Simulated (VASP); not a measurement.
# YSn3 (P4/mmm) in VASP: a series of runs

Runs on YSn3. Level: PBEsol. Tasks: single point.

All numbers are computed with VASP 6.6.1; they aren't measurements. Logs are shortened: lines on timing, memory, paths and dates and some standing lists are left out, and cuts for length are marked.

### 1 The cell of the first run

Symmetry: P4/mmm, No. 123, tetragonal system. The conventional cell has a = 4.694 Å, b = 4.694 Å, c = 4.619 Å, α = 90.00°, β = 90.00°, γ = 90.00°. Y (site symmetry 4/mmm) has 12 Sn at 3.29 to 3.32 Å within 4.3 Å. Within 4.3 Å of Sn (site symmetry mmm) lie 4 Y at 3.29 Å and 8 Sn at 3.29 to 3.32 Å. Sn (site symmetry 4/mmm) has 8 Sn at 3.29 Å and 4 Y at 3.32 Å within 4.3 Å.

### 2 Single point, PBEsol (biaxial strain in the a-b plane: +1.0 %)

The input, INCAR:

```
  PREC = Accurate
  ENCUT = 520
  EDIFF = 1E-6
  ISMEAR = 0
  SIGMA = 0.1
  LREAL = False
  LASPH = True
  NELM = 100
  ALGO = Fast
  ISIF = 2
  LWAVE = False
  LCHARG = False
  GGA = PS
  NBANDS = 34
```

The input, KPOINTS:

```
regular mesh
0
Gamma
  12 12 12
```

The input, POSCAR:

```
YSn3
1.0
    4.6936053707      0.0000000000      0.0000000000
    0.0000000000      4.6936053707      0.0000000000
    0.0000000000      0.0000000000      4.6192512262
Y Sn
1 3
Direct
    0.0000000000      0.0000000000      0.0000000000
    0.0000000000      0.5000000000      0.5000000000
    0.5000000000      0.0000000000      0.5000000000
    0.5000000000      0.5000000000      0.0000000000
```

Potentials or basis: VASP PAW PBE potentials, release 64 (Y_sv, Sn_d).

Launch:

```console
$ cat potpaw_PBE.64/Y_sv/POTCAR potpaw_PBE.64/Sn_d/POTCAR > POTCAR
$ mpirun -np 1 vasp_std > vasp.out
```

OUTCAR:

```text
PREC = Accurate
   ENCUT = 520
   EDIFF = 1E-6
   ISMEAR = 0
   LREAL = False
   LASPH = True
   NELM = 100
   ISIF = 2
   GGA = PS

 ion  position               nearest neighbor table
   1  0.000  0.000  0.000-   2 3.29   3 3.29   2 3.29   3 3.29   2 3.29   2 3.29   3 3.29   3 3.29
                             4 3.32   4 3.32   4 3.32   4 3.32
   2  0.000  0.500  0.500-   1 3.29   4 3.29   1 3.29   4 3.29   1 3.29   1 3.29   4 3.29   4 3.29
                             3 3.32   3 3.32   3 3.32   3 3.32
   3  0.500  0.000  0.500-   1 3.29   4 3.29   1 3.29   4 3.29   4 3.29   4 3.29   1 3.29   1 3.29
                             2 3.32   2 3.32   2 3.32   2 3.32
   4  0.500  0.500  0.000-   2 3.29   3 3.29   2 3.29   3 3.29   3 3.29   3 3.29   2 3.29   2 3.29
                             1 3.32   1 3.32   1 3.32   1 3.32

  LATTYP: Found a simple tetragonal cell.
 ALAT       =     4.6936053707
 C/A-ratio  =     0.9841584158

  Lattice vectors:

 A1 = (   4.6936053707,   0.0000000000,   0.0000000000)
 A2 = (   0.0000000000,   4.6936053707,   0.0000000000)
 A3 = (   0.0000000000,   0.0000000000,   4.6192512262)

Analysis of symmetry for initial positions (statically):
=====================================================================
 Subroutine PRICEL returns:
 Original cell was already a primitive cell.

 Routine SETGRP: Setting up the symmetry group for a
 simple tetragonal supercell.

 Subroutine GETGRP returns: Found 16 space group operations
 (whereof 16 operations were pure point group operations)
 out of a pool of 16 trial point group operations.

The static configuration has the point symmetry D_4h.

Analysis of symmetry for dynamics (positions and initial velocities):
=====================================================================
 Subroutine PRICEL returns:
 Original cell was already a primitive cell.

 Routine SETGRP: Setting up the symmetry group for a
 simple tetragonal supercell.

 Subroutine GETGRP returns: Found 16 space group operations
 (whereof 16 operations were pure point group operations)
 out of a pool of 16 trial point group operations.

The dynamic configuration has the point symmetry D_4h.

 Subroutine INISYM returns: Found 16 space group operations
 (whereof 16 operations are pure point group operations),
 and found     1 'primitive' translations

----------------------------------------------------------------------------------------

                                     Primitive cell

  volume of cell :     101.7618

  direct lattice vectors                    reciprocal lattice vectors
     4.693605371  0.000000000  0.000000000     0.213055833  0.000000000  0.000000000
     0.000000000  4.693605371  0.000000000     0.000000000  0.213055833  0.000000000
     0.000000000  0.000000000  4.619251226     0.000000000  0.000000000  0.216485303

  length of vectors
     4.693605371  4.693605371  4.619251226     0.213055833  0.213055833  0.216485303

  position of ions in fractional coordinates (direct lattice)
     0.000000000  0.000000000  0.000000000
     0.000000000  0.500000000  0.500000000
     0.500000000  0.000000000  0.500000000
     0.500000000  0.500000000  0.000000000

  ion indices of the primitive-cell ions
   primitive index   ion index
                 1           1
                 2           2
                 3           3
                 4           4

----------------------------------------------------------------------------------------

 KPOINTS: regular mesh

Automatic generation of k-mesh.
 Grid dimensions read from file:
 generate k-points for:   12   12   12

 Generating k-lattice:

  Cartesian coordinates                     Fractional coordinates (reciprocal lattice)
     0.017754653  0.000000000  0.000000000     0.083333333  0.000000000  0.000000000
     0.000000000  0.017754653  0.000000000     0.000000000  0.083333333  0.000000000
     0.000000000  0.000000000  0.018040442     0.000000000  0.000000000  0.083333333

  Length of vectors
     0.017754653  0.017754653  0.018040442

  Shift w.r.t. Gamma in fractional coordinates (k-lattice)
     0.000000000  0.000000000  0.000000000

 Subroutine IBZKPT returns following result:
 ===========================================

 Found    196 irreducible k-points:

 Following reciprocal coordinates:
            Coordinates               Weight
  0.000000  0.000000  0.000000      1.000000
  0.083333  0.000000  0.000000      4.000000
  0.166667  0.000000  0.000000      4.000000
  0.250000  0.000000  0.000000      4.000000
  0.333333  0.000000  0.000000      4.000000
  0.416667  0.000000  0.000000      4.000000
[... 16 lines left out ...]
  0.333333  0.333333  0.000000      4.000000
  0.416667  0.333333  0.000000      8.000000
 [... further k-points ...]
   k-points           NKPTS =    196   k-points in BZ     NKDIM =    196   number of bands    NBANDS=     34
   number of dos      NEDOS =    301   number of ions     NIONS =      4
   total plane-waves  NPLWV =  46656
   dimension x,y,z NGX =    36 NGY =   36 NGZ =   36
   dimension x,y,z NGXF=    72 NGYF=   72 NGZF=   72
   ions per type =               1   3
   NGX,Y,Z   is equivalent  to a cutoff of  12.75, 12.75, 12.96 a.u.
   NGXF,Y,Z  is equivalent  to a cutoff of  25.50, 25.50, 25.91 a.u.
 SYSTEM =  unknown system
   PREC   = accura    normal or accurate (medium, high low for compatibility)
   ISTART =      0    job   : 0-new  1-cont  2-samecut
   ICHARG =      2    charge: 1-file 2-atom 10-const
   ISPIN  =      1    spin polarized calculation?
   LNONCOLLINEAR =      F non collinear calculations
   LSORBIT =      F    spin-orbit coupling
   LASPH  =      T    aspherical Exc in radial PAW
   ENCUT  =  520.0 eV  38.22 Ry    6.18 a.u.   8.73  8.73  8.59*2*pi/ulx,y,z
   NELM   =    100;   NELMIN=  2; NELMDL= -5     # of ELM steps
   EDIFF  = 0.1E-05   stopping-criterion for ELM
   LREAL  =      F    real-space projection
   EDIFFG = 0.1E-04   stopping-criterion for IOM
   NSW    =      0    number of steps for IOM
   IBRION =     -1    ionic relax: 0-MD 1-quasi-New 2-CG
   NFREE  =      0    steps in history (QN), initial steepest desc. (CG)
   ISIF   =      2    stress and relaxation
   ISYM   =      2    0-nonsym 1-usesym 2-fastsym
   POTIM  = 0.5000    time-step for ionic-motion
   TEBEG  =    0.0;   TEEND  =   0.0 temperature during run
   PSTRESS=    0.0 pullay stress
   NELECT =      53.0000    total number of electrons
   NUPDOWN=      -1.0000    fix difference up-down
   EMIN   =  10.00;   EMAX   =-10.00  energy-range for DOS
   EFERMI =   0.00;   METHOD = LEGACY
   ISMEAR =     0;   SIGMA  =   0.10  broadening in eV -4-tet -1-fermi 0-gaus
   EFERMI_NEDOS =   21; number of points for ismear=-14 and -15
   IALGO  =     68    algorithm
   IMIX   =      4    mixing-type and parameters
     AMIX     =   0.40;   BMIX     =  1.00
     AMIX_MAG =   1.60;   BMIX_MAG =  1.00
  volume/ion in A,a.u.               =      25.44       171.68
  Fermi-wavevector in a.u.,A,eV,Ry     =   1.317160  2.489072 23.604891  1.734911
  Thomas-Fermi vector in A             =   2.447221
   LORBIT       =      0    0 simple, 1 ext, 2 COOP (PROOUT), +10 PAW based schemes
   GGA     = PS    functional components
   LHFCALC =     F    Hartree Fock is set to
   AEXX    =    0.0000 exact exchange contribution
   IVDW    =     0    specifies the selected vdW correction
   LEPSILON=     F    determine dielectric tensor
   LRPA    =     F    only Hartree local field effects (RPA)
 non-spin polarized calculation
 RMM-DIIS sequential band-by-band and
 Gauss-broadening in eV      SIGMA  =   0.10
  energy-cutoff  :      520.00
  volume of cell :      101.76
 maximum number of plane-waves:      2772
 NGX is ok and might be reduce to    36
   NGX = 17   NGY = 17   NGZ = 17

 number of electron      52.9999964 magnetization

 Free energy of the ion-electron system (eV)
  ---------------------------------------------------
  ext. energy  EPLUGINS =         0.00000000
  ---------------------------------------------------
  free energy    TOTEN  =       -21.59149253 eV

  energy without entropy =      -21.57753381  energy(sigma->0) =      -21.58451317

 E-fermi :   7.9553     XC(G=0): -10.7561

 val. band max:        7.9549647974   @ k =   0.3333   0.3333   0.1667
 cond. band min:       7.9566900103   @ k =   0.5000   0.1667   0.2500
 fundamental gap:      0.0017252129
 Fermi energy:         7.9552551790

 k-point     1 :       0.0000    0.0000    0.0000
  band No.  band energies     occupation
      1     -35.2363      2.00000
      2     -15.2723      2.00000
      3     -15.2723      2.00000
      4     -15.2661      2.00000
      5     -13.6156      2.00000
      6     -13.6156      2.00000
[... 26 lines left out ...]
     33       9.8162      0.00000
     34       9.9418      0.00000

 k-point     2 :       0.0833    0.0000    0.0000
  band No.  band energies     occupation
      1     -35.2362      2.00000
      2     -15.2753      2.00000
      3     -15.2734      2.00000
      4     -15.2673      2.00000
      5     -13.6150      2.00000
      6     -13.6107      2.00000
[... 26 lines left out ...]
     33      10.2584      0.00000
     34      10.8108      0.00000

 k-point     3 :       0.1667    0.0000    0.0000
  band No.  band energies     occupation
      1     -35.2361      2.00000
      2     -15.2836      2.00000
      3     -15.2762      2.00000
      4     -15.2705      2.00000
      5     -13.6134      2.00000
      6     -13.5965      2.00000
[... 26 lines left out ...]
     33      10.9223      0.00000
     34      12.0502      0.00000
[... 704 lines left out ...]
 k-point    23 :       0.3333    0.3333    0.0000
  band No.  band energies     occupation
      1     -35.2353      2.00000
      2     -15.3071      2.00000
      3     -15.2981      2.00000
      4     -15.2908      2.00000
      5     -13.5530      2.00000
      6     -13.5493      2.00000
[... 26 lines left out ...]
     33      11.9599      0.00000
     34      12.0241      0.00000

 k-point    24 :       0.4167    0.3333    0.0000
  band No.  band energies     occupation
      1     -35.2352      2.00000
      2     -15.3082      2.00000
      3     -15.3008      2.00000
      4     -15.2936      2.00000
      5     -13.5458      2.00000
      6     -13.5378      2.00000
[... 26 lines left out ...]
     33      11.5170      0.00000
     34      12.1763      0.00000

 [... further k-points ...]

------------------------ aborting loop because EDIFF is reached ----------------------------------------

  FORCE on cell =-STRESS in cart. coord.  units (eV):
  Direction    XX          YY          ZZ          XY          YZ          ZX
  --------------------------------------------------------------------------------------
  -------------------------------------------------------------------------------------
  Total       -0.6407757     -0.6407757     -0.6161415      0.0000000      0.0000000      0.0000000
  in kB      -10.0886237    -10.0886237     -9.7007722      0.0000000      0.0000000      0.0000000
  external PRESSURE =      -9.9593399 kB  Pullay stress =       0.0000000 kB

 VOLUME and BASIS-vectors are now :
 -----------------------------------------------------------------------------
  energy-cutoff  :      520.00
  volume of cell :      101.76
      direct lattice vectors                 reciprocal lattice vectors
     4.693605371  0.000000000  0.000000000     0.213055833  0.000000000  0.000000000
     0.000000000  4.693605371  0.000000000     0.000000000  0.213055833  0.000000000
     0.000000000  0.000000000  4.619251226     0.000000000  0.000000000  0.216485303

 POSITION                                       TOTAL-FORCE (eV/Angst)
 -----------------------------------------------------------------------------------
      0.00000      0.00000      0.00000         0.000000      0.000000      0.000000
      0.00000      2.34680      2.30963         0.000000      0.000000      0.000000
      2.34680      0.00000      2.30963         0.000000      0.000000      0.000000
      2.34680      2.34680      0.00000         0.000000      0.000000      0.000000
 -----------------------------------------------------------------------------------
    total drift:                                0.000000      0.000000      0.000000

  FREE ENERGIE OF THE ION-ELECTRON SYSTEM (eV)
  ---------------------------------------------------
  free  energy   TOTEN  =       -21.5914925254 eV

  energy  without entropy=      -21.5775338082  energy(sigma->0) =      -21.58451317
```

Run time: 9.6 min. Hardware: 1 thread of Intel Xeon 6975P-C (Granite Rapids), shared host; peak memory 0.67 GiB.

Results:

- Free energy: -21.5915 eV
- Pressure: -1.0 GPa
- Band gap on the k mesh: zero (an odd number of electrons rules out a gap without spin polarisation)

Levels at points of the mesh, in eV from the Fermi level:
```tsv
k point	band 24	band 25	band 26	band 27	band 28	band 29
(0.00, 0.00, 0.00)	-3.21	-3.06	1.19	1.25	1.25	1.25
(0.50, 0.00, 0.00)	-2.76	-2.08	-0.43	-0.31	-0.07	0.60
(0.50, 0.50, 0.00)	-1.57	-1.57	-0.70	-0.09	0.62	0.62
(0.00, 0.00, 0.50)	-2.86	-2.15	-0.42	-0.42	-0.02	0.56
(0.50, 0.00, 0.50)	-1.68	-1.62	-0.93	-0.19	0.46	0.48
(0.50, 0.50, 0.50)	-3.79	-3.79	-3.71	0.64	2.30	2.39
```

Caveat: the cell differs from its parent crystal (biaxial strain in the a-b plane: +1.0 %); the PAW data sets were made with another functional, which shifts forces and pressure a little; spin-orbit coupling is left out, which moves the levels of the heavy elements.

### 3 Single point, PBEsol (biaxial strain in the a-b plane: -3.0 %)

The input, INCAR:

```
PREC = Accurate ; ENCUT = 520
EDIFF = 1E-6 ; ISMEAR = 0
SIGMA = 0.1 ; LREAL = F
LASPH = T ; NELM = 100
ALGO = Fast ; ISIF = 2
LWAVE = F ; LCHARG = F
GGA = PS ; NBANDS = 34
```

The input, KPOINTS:

```
Automatic mesh
0
Gamma
  12 12 12
```

The input, POSCAR:

```
YSn3
1.0
    4.5077200095      0.0000000000      0.0000000000
    0.0000000000      4.5077200095      0.0000000000
    0.0000000000      0.0000000000      4.7307824430
Y Sn
1 3
Direct
    0.0000000000      0.0000000000      0.0000000000
    0.0000000000      0.5000000000      0.5000000000
    0.5000000000      0.0000000000      0.5000000000
    0.5000000000      0.5000000000      0.0000000000
```

Potentials or basis: VASP PAW PBE potentials, release 64 (Y_sv, Sn_d).

Launch:

```console
$ cat potpaw_PBE.64/Y_sv/POTCAR potpaw_PBE.64/Sn_d/POTCAR > POTCAR
$ mpirun -np 1 vasp_std > vasp.out
```

Run time: 16 min. Hardware: 1 thread of Oxide Virtual Turin-like, shared host; peak memory 0.62 GiB.

It converged, with:

| Property | Result |
| --- | --- |
| Free energy | -21.5529 eV |
| Pressure | 3.0 GPa |
| Band gap on the k mesh | zero (an odd number of electrons rules out a gap without spin polarisation) |

Stress tensor (GPa, compression positive):
```
3.33 0.00 0.00
0.00 3.33 0.00
0.00 0.00 2.41
```

Levels at points of the mesh, in eV from the Fermi level:
| k point | band 22 | band 23 | band 24 | band 25 | band 26 | band 27 | band 28 | band 29 | band 30 | band 31 |
| --- | --- | --- | --- | --- | --- | --- | --- | --- | --- | --- |
| (0.00, 0.00, 0.00) | -5.04 | -3.64 | -3.19 | -3.19 | 1.20 | 1.20 | 1.29 | 1.36 | 1.83 | 1.86 |
| (0.50, 0.00, 0.00) | -4.56 | -3.26 | -2.87 | -2.37 | -0.64 | -0.25 | 0.22 | 0.58 | 1.36 | 2.40 |
| (0.50, 0.50, 0.00) | -7.74 | -5.18 | -1.91 | -1.91 | -1.34 | -0.41 | 0.33 | 0.33 | 1.84 | 2.11 |
| (0.00, 0.00, 0.50) | -4.23 | -2.96 | -2.96 | -2.14 | -0.28 | -0.28 | -0.13 | 0.63 | 1.46 | 2.63 |
| (0.50, 0.00, 0.50) | -7.83 | -5.13 | -1.75 | -1.58 | -0.60 | -0.10 | 0.77 | 0.79 | 1.35 | 1.90 |
| (0.50, 0.50, 0.50) | -7.46 | -5.49 | -4.09 | -3.85 | -3.85 | 0.76 | 2.35 | 2.59 | 3.28 | 3.28 |

Caveat: the cell differs from its parent crystal (biaxial strain in the a-b plane: -3.0 %); the cell stands under pressure; the PAW data sets were made with another functional, which shifts forces and pressure a little; spin-orbit coupling is left out, which moves the levels of the heavy elements.

(Part 1 of 2 ends here.)
